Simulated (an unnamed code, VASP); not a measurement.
# BaLiF3 in two plane-wave programs, part 2 of 2

Wanted: the spread between two codes on one cell, functional and k mesh. The cell is taken from a series of runs on this material, whose earlier steps may have relaxed, scaled, displaced or heated it; both programs get it as it stands.

VASP 6.6.1 and the unnamed code.

So far: The starting structure; the unnamed code: relaxation of cell and atoms, PBEsol with D3(BJ); VASP: relaxation of cell and atoms, PBEsol with D3(BJ).

### 3. VASP: relaxation of cell and atoms, PBEsol with D3(BJ) (continued)

Level of this step: VASP Kohn-Sham DFT of a periodic cell, PBEsol with D3(BJ), VASP PAW PBE potentials, recommended; plane waves and PAW (Ba_sv, Li_sv, F) (VASP).

Numbers of over 12 decimals in the logs are rounded to 6 here.

Parts of OUTCAR (step 3):

```text
 ion  position               nearest neighbor table
   1  0.000  0.000  0.000-   3 2.82   4 2.82   5 2.82   3 2.82   5 2.82   3 2.82   4 2.82   3 2.82
                             4 2.82   5 2.82   5 2.82   4 2.82   2 3.45   2 3.45   2 3.45   2 3.45
   2  0.500  0.500  0.500-   3 1.99   4 1.99   5 1.99   4 1.99   5 1.99   3 1.99   1 3.45   1 3.45
                             1 3.45   1 3.45   1 3.45   1 3.45   1 3.45   1 3.45
   3  0.000  0.500  0.500-   2 1.99   2 1.99   1 2.82   1 2.82   1 2.82   1 2.82
   4  0.500  0.500  0.000-   2 1.99   2 1.99   1 2.82   1 2.82   1 2.82   1 2.82
   5  0.500  0.000  0.500-   2 1.99   2 1.99   1 2.82   1 2.82   1 2.82   1 2.82

----------------------------------------------------------------------------------------

  volume of cell :      63.4535

  direct lattice vectors                    reciprocal lattice vectors
     3.988581640  0.000000000  0.000000000     0.250715691  0.000000000  0.000000000
     0.000000000  3.988581640  0.000000000     0.000000000  0.250715691  0.000000000
     0.000000000  0.000000000  3.988581640     0.000000000  0.000000000  0.250715691

 Following reciprocal coordinates:
            Coordinates               Weight
  0.000000  0.000000  0.000000      1.000000
  0.166667  0.000000  0.000000      6.000000
  0.333333  0.000000  0.000000      6.000000
[...]
11      -2.0772      2.00000
     12      -1.6205      2.00000
     13      -1.6205      2.00000
     14      -1.2674      2.00000
     15      -1.1074      2.00000
     16      -0.4755      2.00000
     17      -0.4755      2.00000
     18       7.4215      0.00000
     19       7.4215      0.00000
     20       9.0397      0.00000
     21       9.9560      0.00000

 k-point    12 :       0.3333    0.1667    0.1667
  band No.  band energies     occupation
      1     -40.3846      2.00000
      2     -23.6425      2.00000
      3     -20.0681      2.00000
      4     -19.7773      2.00000
      5     -19.6568      2.00000
      6      -8.9475      2.00000
      7      -8.8556      2.00000
      8      -8.5393      2.00000
      9      -2.9484      2.00000
     10      -2.2236      2.00000
     11      -1.9305      2.00000
     12      -1.6851      2.00000
     13      -1.5801      2.00000
     14      -1.4376      2.00000
     15      -1.0520      2.00000
     16      -0.6657      2.00000
     17      -0.5971      2.00000
     18       7.9936      0.00000
     19       8.5264      0.00000
     20       9.5608      0.00000
     21       9.9761      0.00000

 k-point    13 :       0.5000    0.1667    0.1667
  band No.  band energies     occupation
      1     -40.3841      2.00000
      2     -23.5967      2.00000
      3     -20.0978      2.00000
      4     -19.8234      2.00000
      5     -19.6503      2.00000
      6      -8.9351      2.00000
      7      -8.8465      2.00000
      8      -8.5934      2.00000
      9      -2.7930      2.00000
     10      -2.2944      2.00000
     11      -2.2865      2.00000
     12      -1.7034      2.00000
     13      -1.4734      2.00000
     14      -1.0601      2.00000
     15      -0.9840      2.00000
     16      -0.9494      2.00000
     17      -0.8265      2.00000
     18       8.4085      0.00000
     19       9.0149      0.00000
     20       9.8507      0.00000
     21       9.8637      0.00000

 k-point    14 :       0.3333    0.3333    0.1667
  band No.  band energies     occupation
      1     -40.3836      2.00000
      2     -23.5710      2.00000
      3     -20.0330      2.00000
      4     -19.8304      2.00000
      5     -19.7227      2.00000
      6      -9.0991      2.00000
      7      -8.9958      2.00000
      8      -8.6178      2.00000
      9      -2.9394      2.00000
     10      -2.1927      2.00000
     11      -1.8808      2.00000
     12      -1.6909      2.00000
     13      -1.5012      2.00000
     14      -1.2934      2.00000
     15      -0.8807      2.00000
     16      -0.8259      2.00000
     17      -0.5200      2.00000
     18       8.5396      0.00000
     19       9.1347      0.00000
     20       9.3201      0.00000
     21       9.8408      0.00000

------------------------ aborting loop because EDIFF is reached ----------------------------------------

 Edisp (eV)   -0.86604

 E8    (eV) :    -0.5938

  FORCE on cell =-STRESS in cart. coord.  units (eV):
  Direction    XX          YY          ZZ          XY          YZ          ZX
  --------------------------------------------------------------------------------------
  augment    62.62169    62.62169    62.62169     0.00000     0.00000     0.00000
  -------------------------------------------------------------------------------------
  Total       0.00315     0.00315     0.00315    -0.00000    -0.00000     0.00000
  in kB       0.08280     0.08280     0.08280    -0.00000    -0.00000     0.00000
  external pressure =        0.08 kB  Pullay stress =        0.00 kB

 VOLUME and BASIS-vectors are now :
 -----------------------------------------------------------------------------
  energy-cutoff  :      600.00
  volume of cell :       60.91
      direct lattice vectors                 reciprocal lattice vectors
     3.934488263 -0.000000000  0.000000000     0.254162659  0.000000000  0.000000000
    -0.000000000  3.934488263  0.000000000     0.000000000  0.254162659  0.000000000
    -0.000000000 -0.000000000  3.934488263    -0.000000000 -0.000000000  0.254162659

 POSITION                                       TOTAL-FORCE (eV/Angst)
 -----------------------------------------------------------------------------------
      0.00000      0.00000      0.00000         0.000000     -0.000000      0.000000
      1.96724      1.96724      1.96724         0.000000     -0.000000      0.000000
     -0.00000      1.96724      1.96724         0.000000     -0.000000      0.000000
      1.96724      1.96724      0.00000         0.000000     -0.000000      0.000000
      1.96724     -0.00000      1.96724        -0.000000      0.000000      0.000000
 -----------------------------------------------------------------------------------
    total drift:                                0.000000     -0.000000     -0.000000

  FREE ENERGIE OF THE ION-ELECTRON SYSTEM (eV)
  ---------------------------------------------------
  free  energy   TOTEN  =       -28.3712838517 eV

  energy  without entropy=      -28.3712838517  energy(sigma->0) =      -28.37128385

 reached required accuracy - stopping structural energy minimisation

[... 6 further parts left out ...]
```

CONTCAR:

```
BaLiF3
   1.00000000000000
     3.9344882627217177   -0.0000000000000000    0.0000000000000000
    -0.0000000000000000    3.9344882627217177    0.0000000000000000
    -0.0000000000000000   -0.0000000000000000    3.9344882627217177
  Ba              Li              F
     1     1     3
Direct
     0.0000000000000000    0.0000000000000000    0.0000000000000000
     0.5000000000000000    0.5000000000000000    0.5000000000000000
     0.0000000000000000    0.5000000000000000    0.5000000000000000
     0.5000000000000000    0.5000000000000000    0.0000000000000000
     0.5000000000000000    0.0000000000000000    0.5000000000000000
```

### 4. Differences

Known differences besides the potentials themselves: the cutoff is 420 eV in the unnamed code and 600 eV in VASP; the unnamed code makes its cores anew for this functional, VASP keeps those of its PBE data sets; the unnamed code adds a Pulay correction to the stress that steers its cell, VASP none. Total energies have different zeros and are not compared.

Compared:

| quantity | unnamed code | VASP | difference |
| --- | --- | --- | --- |
| volume (Å³) | 60.27 | 60.91 | -1.05 % |
| edge a after relaxation, in the typed setting (Å) | 3.921 | 3.934 | -0.35 % |

### 5. What came out

```
difference in volume (relaxation of cell and atoms, PBEsol with D3(BJ)) : -1.0 %
```

**Reading.** The difference in volume is -1.0 % (relaxation of cell and atoms, PBEsol with D3(BJ)), within the 1.2 % picked in this series as the mark of a large difference, as far as the stopping tolerances let one tell. How closely two codes agree says nothing of how well the functional describes the real material.

[Lines on the potential files, build, host, timing and source positions are cut from VASP's logs without a mark.]

[Logs are printed without paths, hosts, clocks, repeated set-up lines and the standing remarks that a program may print on its own settings, such as how far it seeks lower states.]

[Hosts, paths, dates, database ids (printed as entryN), source tags and the programs' standing remarks are cut or masked in the printed files.]

[VASP runs that did not converge can be left out without a line of their own.]
